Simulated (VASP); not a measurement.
# Ca8Se7 (a cell with a defect) in VASP: electric field gradients with PBE

Aim: the electric field gradients of Ca8Se7 (a cell with a defect) with PBE.

All numbers are computed with VASP 6.6.1; they aren't measurements. Logs are shortened: lines on timing, memory, paths and dates and some standing lists are left out, and cuts for length are marked.

## Step 1: The cell of the first run

The cell holds a defect, 15 atoms: a = 8.361 Å, b = 8.361 Å, c = 8.361 Å, α = 60.00°, β = 60.00°, γ = 60.00°.

## Step 2: Electric field gradients, PBE, collinear spin

The input, INCAR:

```
SYSTEM = Ca8Se7
PREC = Accurate
ENCUT = 520
EDIFF = 1E-8
ISMEAR = -1
SIGMA = 0.01
LREAL = Auto
LASPH = .True.
NELM = 150
ALGO = Normal
ISIF = 2
LWAVE = .False.
LCHARG = .False.
ISPIN = 2
MAGMOM = 0 0 0 0 0 0 0 0.166667 0.166667 0 0.166667 0.166667 0 0.166667 0.166667
LORBIT = 11
NUPDOWN = 1.0
GGA = PE
LEFG = .True.
NELECT = 121.0
NBANDS = 78
```

The input, KPOINTS:

```
regular mesh
0
Gamma
  2 2 2
  0 0 0
```

The input, POSCAR:

```
Ca8Se7
1.0
    5.9120000000      5.9120000000      0.0000000000
    0.0000000000      5.9120000000      5.9120000000
    5.9120000000      0.0000000000      5.9120000000
Se Ca
7 8
Direct
    0.2500000000      0.2500000000      0.2500000000
    0.7500000000      0.2500000000      0.2500000000
    0.2500000000      0.2500000000      0.7500000000
    0.7500000000      0.2500000000      0.7500000000
    0.2500000000      0.7500000000      0.2500000000
    0.2500000000      0.7500000000      0.7500000000
    0.7500000000      0.7500000000      0.7500000000
    0.0052692367      0.0052692367     -0.0052692367
    0.4947307633      0.0052692367     -0.0052692367
    0.0000000000      0.0000000000      0.5000000000
    0.4947307633      0.0052692367      0.5052692367
    0.0052692367      0.4947307633     -0.0052692367
    0.5000000000      0.5000000000      0.0000000000
    0.0052692367      0.4947307633      0.5052692367
    0.4947307633      0.4947307633      0.5052692367
```

Potentials or basis: VASP PAW PBE potentials, release 64 (Se, Ca_sv).

The run is started by

```
$ cat potpaw_PBE.64/Se/POTCAR potpaw_PBE.64/Ca_sv/POTCAR > POTCAR
$ mpirun -np 1 vasp_std > vasp.out
```

OUTCAR:

```text
SYSTEM = Ca8Se7
   PREC = Accurate
   ENCUT = 520
   EDIFF = 1E-8
   ISMEAR = -1
   LREAL = Auto
   LASPH = .True.
   NELM = 150
   ISIF = 2
   ISPIN = 2
   LORBIT = 11
   NUPDOWN = 1.0
   GGA = PE
   NELECT = 121.0

 ion  position               nearest neighbor table
   1  0.250  0.250  0.250-  10 2.96  13 2.96  11 2.96  12 2.96   9 2.96  14 2.96
   2  0.750  0.250  0.250-  10 2.96  13 2.96  11 2.96  12 2.96   8 2.96  15 2.96
   3  0.250  0.250  0.750-   8 2.89   9 2.89  11 2.89  12 2.89  14 2.89  15 2.89
   4  0.750  0.250  0.750-  10 2.96  13 2.96   8 2.96   9 2.96  14 2.96  15 2.96
   5  0.250  0.750  0.250-  10 2.96  13 2.96   8 2.96   9 2.96  14 2.96  15 2.96
   6  0.250  0.750  0.750-  10 2.96  13 2.96  11 2.96  12 2.96   8 2.96  15 2.96
   7  0.750  0.750  0.750-  10 2.96  13 2.96  11 2.96  12 2.96   9 2.96  14 2.96
   8  0.005  0.005  0.995-   3 2.89   2 2.96   4 2.96   5 2.96   6 2.96
   9  0.495  0.005  0.995-   3 2.89   1 2.96   4 2.96   5 2.96   7 2.96
  10  0.000  0.000  0.500-   1 2.96   2 2.96   4 2.96   5 2.96   6 2.96   7 2.96
  11  0.495  0.005  0.505-   3 2.89   2 2.96   1 2.96   6 2.96   7 2.96
  12  0.005  0.495  0.995-   3 2.89   2 2.96   1 2.96   6 2.96   7 2.96
  13  0.500  0.500  0.000-   1 2.96   2 2.96   4 2.96   5 2.96   6 2.96   7 2.96
  14  0.005  0.495  0.505-   3 2.89   1 2.96   4 2.96   5 2.96   7 2.96
  15  0.495  0.495  0.505-   3 2.89   2 2.96   4 2.96   5 2.96   6 2.96

  LATTYP: Found a face centered cubic cell.
 ALAT       =    11.8240000000

  Lattice vectors:

 A1 = (   5.9120000000,   5.9120000000,   0.0000000000)
 A2 = (   0.0000000000,   5.9120000000,   5.9120000000)
 A3 = (   5.9120000000,   0.0000000000,   5.9120000000)

Analysis of symmetry for initial positions (statically):
=====================================================================
 Subroutine PRICEL returns:
 Original cell was already a primitive cell.

 Routine SETGRP: Setting up the symmetry group for a
 face centered cubic supercell.

 Subroutine GETGRP returns: Found 48 space group operations
 (whereof  8 operations were pure point group operations)
 out of a pool of 48 trial point group operations.

The static configuration has the point symmetry C_4v.
 The point group associated with its full space group is O_h .

Analysis of symmetry for dynamics (positions and initial velocities):
=====================================================================
 Subroutine PRICEL returns:
 Original cell was already a primitive cell.

 Routine SETGRP: Setting up the symmetry group for a
 face centered cubic supercell.

 Subroutine GETGRP returns: Found 48 space group operations
 (whereof  8 operations were pure point group operations)
 out of a pool of 48 trial point group operations.

The dynamic configuration has the point symmetry C_4v.
 The point group associated with its full space group is O_h .

Analysis of structural, dynamic, and magnetic symmetry:
=====================================================================
 Subroutine PRICEL returns:
 Original cell was already a primitive cell.

 Routine SETGRP: Setting up the symmetry group for a
 face centered cubic supercell.

 Subroutine GETGRP returns: Found 48 space group operations
 (whereof  8 operations were pure point group operations)
 out of a pool of 48 trial point group operations.

The overall configuration has the point symmetry C_4v.
 The point group associated with its full space group is O_h .

 Subroutine INISYM returns: Found 48 space group operations
 (whereof  8 operations are pure point group operations),
 and found     1 'primitive' translations

----------------------------------------------------------------------------------------

                                     Primitive cell

  volume of cell :     413.2694

  direct lattice vectors                    reciprocal lattice vectors
     5.912000000  5.912000000  0.000000000     0.084573748  0.084573748 -0.084573748
     0.000000000  5.912000000  5.912000000    -0.084573748  0.084573748  0.084573748
[... 609 lines left out ...]

 VOLUME and BASIS-vectors are now :
 -----------------------------------------------------------------------------
  energy-cutoff  :      520.00
  volume of cell :      413.27
      direct lattice vectors                 reciprocal lattice vectors
     5.912000000  5.912000000  0.000000000     0.084573748  0.084573748 -0.084573748
     0.000000000  5.912000000  5.912000000    -0.084573748  0.084573748  0.084573748
     5.912000000  0.000000000  5.912000000     0.084573748 -0.084573748  0.084573748

 POSITION                                       TOTAL-FORCE (eV/Angst)
 -----------------------------------------------------------------------------------
      2.95600      2.95600      2.95600         0.000000      0.000000     -0.000000
      5.91200      5.91200      2.95600         0.000000      0.000000     -0.000000
      5.91200      2.95600      5.91200         0.000000      0.000000     -0.000000
      8.86800      5.91200      5.91200         0.000000      0.000000     -0.000000
      2.95600      5.91200      5.91200         0.000000      0.000000     -0.000000
      5.91200      5.91200      8.86800         0.000000      0.000000     -0.000000
      8.86800      8.86800      8.86800         0.000000      0.000000     -0.000000
      5.91200      0.06230      5.91200         0.000000     -0.012818     -0.000000
      8.80570      2.95600      5.91200         0.012818      0.000000     -0.000000
      2.95600      0.00000      2.95600         0.000000      0.000000     -0.000000
      5.91200      2.95600      3.01830         0.000000      0.000000     -0.012818
      5.91200      2.95600      8.80570         0.000000      0.000000      0.012818
      2.95600      5.91200      2.95600         0.000000      0.000000     -0.000000
      3.01830      2.95600      5.91200        -0.012818      0.000000     -0.000000
      5.91200      5.84970      5.91200         0.000000      0.012818     -0.000000
 -----------------------------------------------------------------------------------
    total drift:                                0.000000      0.000000      0.000000

  FREE ENERGIE OF THE ION-ELECTRON SYSTEM (eV)
  ---------------------------------------------------
  free  energy   TOTEN  =       -71.6436511739 eV

  energy  without entropy=      -71.6436511739  energy(sigma->0) =      -71.64365117

 Electric field gradients (V/A^2)
---------------------------------------------------------------------
 ion       V_xx      V_yy      V_zz      V_xy      V_xz      V_yz
---------------------------------------------------------------------
   1      13.626   -27.253    13.626    -0.000   -21.109    -0.000
   2     -27.253    13.626    13.626    -0.000    -0.000    21.108
   3       0.000     0.000     0.000    -0.000    -0.000    -0.000
   4      13.626    13.626   -27.253   -21.109    -0.000    -0.000
   5      13.626    13.626   -27.253    21.108    -0.000    -0.000
   6     -27.253    13.626    13.626    -0.000    -0.000   -21.109
   7      13.626   -27.253    13.626    -0.000    21.108    -0.000
   8     -10.786    21.572   -10.786     0.000     0.000     0.000
   9      21.572   -10.786   -10.786     0.000     0.000     0.000
  10      -0.000     0.000    -0.000     0.000     0.000     0.000
  11     -10.786   -10.786    21.572     0.000     0.000     0.000
  12     -10.786   -10.786    21.572     0.000     0.000     0.000
  13      -0.000     0.000    -0.000     0.000     0.000     0.000
  14      21.572   -10.786   -10.786     0.000     0.000     0.000
  15     -10.786    21.572   -10.786     0.000     0.000     0.000
---------------------------------------------------------------------

 Electric field gradients after diagonalization (V/A^2)
 (convention: |V_zz| > |V_xx| > |V_yy|)
----------------------------------------------------------------------
 ion       V_xx      V_yy      V_zz     asymmetry (V_yy - V_xx)/ V_zz
----------------------------------------------------------------------
   1     -27.253    -7.483    34.736       0.569
   2     -27.253    -7.482    34.735       0.569
   3       0.000     0.000    -0.001       0.000
   4     -27.253    -7.483    34.736       0.569
   5     -27.253    -7.482    34.735       0.569
   6     -27.253    -7.483    34.736       0.569
   7     -27.253    -7.482    34.735       0.569
   8     -10.786   -10.786    21.572       0.000
   9     -10.786   -10.786    21.572       0.000
  10      -0.000    -0.000     0.000       0.000
  11     -10.786   -10.786    21.572       0.000
  12     -10.786   -10.786    21.572       0.000
  13      -0.000    -0.000     0.000       0.000
  14     -10.786   -10.786    21.572       0.000
  15     -10.786   -10.786    21.572       0.000
----------------------------------------------------------------------

           NMR quadrupolar parameters

 Cq : quadrupolar parameter    Cq=e*Q*V_zz/h
 eta: asymmetry parameters     (V_yy - V_xx)/ V_zz
 Q  : nuclear electric quadrupole moment in mb (millibarn)
----------------------------------------------------------------------
 ion       Cq(MHz)       eta       Q (mb)
----------------------------------------------------------------------
   1       0.084       0.569       1.000
   2       0.084       0.569       1.000
   3      -0.000       0.000       1.000
   4       0.084       0.569       1.000
   5       0.084       0.569       1.000
   6       0.084       0.569       1.000
   7       0.084       0.569       1.000
   8       0.052       0.000       1.000
   9       0.052       0.000       1.000
  10       0.000       0.000       1.000
  11       0.052       0.000       1.000
  12       0.052       0.000       1.000
  13       0.000       0.000       1.000
  14       0.052       0.000       1.000
  15       0.052       0.000       1.000
----------------------------------------------------------------------

 total charge

# of ion       s       p       d       tot
------------------------------------------
    1        1.429   2.477   0.005   3.911
    2        1.429   2.477   0.005   3.911
    3        1.429   2.508   0.005   3.942
    4        1.429   2.477   0.005   3.911
    5        1.429   2.477   0.005   3.911
    6        1.429   2.477   0.005   3.911
    7        1.429   2.477   0.005   3.911
    8        2.032   5.847   0.224   8.103
    9        2.032   5.847   0.224   8.103
   10        2.031   5.852   0.230   8.113
   11        2.032   5.847   0.224   8.103
   12        2.032   5.847   0.224   8.103
   13        2.031   5.852   0.230   8.113
   14        2.032   5.847   0.224   8.103
   15        2.032   5.847   0.224   8.103
--------------------------------------------------
tot         26.258  64.158   1.838  92.253

 magnetization (x)

# of ion       s       p       d       tot
------------------------------------------
    1        0.001   0.005   0.000   0.007
    2        0.001   0.005   0.000   0.007
    3        0.000  -0.001   0.001  -0.000
    4        0.001   0.005   0.000   0.007
    5        0.001   0.005   0.000   0.007
    6        0.001   0.005   0.000   0.007
    7        0.001   0.005   0.000   0.007
    8        0.003   0.004   0.017   0.023
    9        0.003   0.004   0.017   0.023
   10       -0.000  -0.000   0.000   0.000
   11        0.003   0.004   0.017   0.023
   12        0.003   0.004   0.017   0.023
   13       -0.000  -0.000   0.000   0.000
   14        0.003   0.004   0.017   0.023
   15        0.003   0.004   0.017   0.023
--------------------------------------------------
tot          0.022   0.054   0.103   0.178
```

It took 13 min on 1 thread of Intel Xeon Platinum 8259CL at 2.50GHz (Skylake/Cascade Lake), shared host; peak memory 0.8 GiB.

What came out:

```
Free energy                                           : -71.6437 eV
Largest force                                         : 0.013 eV/Å
Net moment                                            : 1.00 μB per cell
Site moments                                          : Se +0.01, -0.00 (each value once); Ca +0.02, +0.00 (each value once) μB
Largest electric field gradient by atom               : Se +34.7, -0.0 (each value once); Ca +21.6, -0.0 (each value once) V/Å²
Valence electrons inside the program's atomic spheres : Se 3.91, 3.94 (each value once); Ca 8.10, 8.11 (each value once)
```

Forces in eV/Å, atoms in the order of the input:
```
Se   0.000  0.000  0.000
Se   0.000  0.000  0.000
Se   0.000  0.000  0.000
Se   0.000  0.000  0.000
Se   0.000  0.000  0.000
Se   0.000  0.000  0.000
Se   0.000  0.000  0.000
Ca   0.000 -0.013  0.000
Ca   0.013  0.000  0.000
Ca   0.000  0.000  0.000
Ca   0.000  0.000 -0.013
Ca   0.000  0.000  0.013
Ca   0.000  0.000  0.000
Ca  -0.013  0.000  0.000
Ca   0.000  0.013  0.000
```

Electric field gradients, principal values (V/Å²):
```csv
atom,least,middle,greatest (by size)
1 Se,-7.483,-27.253,34.736
2 Se,-7.482,-27.253,34.735
3 Se,0.000,0.000,-0.001
4 Se,-7.483,-27.253,34.736
5 Se,-7.482,-27.253,34.735
6 Se,-7.483,-27.253,34.736
7 Se,-7.482,-27.253,34.735
8 Ca,-10.786,-10.786,21.572
9 Ca,-10.786,-10.786,21.572
10 Ca,0.000,0.000,0.000
11 Ca,-10.786,-10.786,21.572
12 Ca,-10.786,-10.786,21.572
13 Ca,0.000,0.000,0.000
14 Ca,-10.786,-10.786,21.572
15 Ca,-10.786,-10.786,21.572
```

Caveat: the k points lie up to 0.46 Å⁻¹ apart; the cell carries a net charge on a neutralising background, which shifts energy and pressure; without QUAD_EFG the Cq values of the log hold for a quadrupole moment of 1 mb, not for the nuclei; the total moment is fixed, so each spin has its own Fermi level and the state may be an excited one.
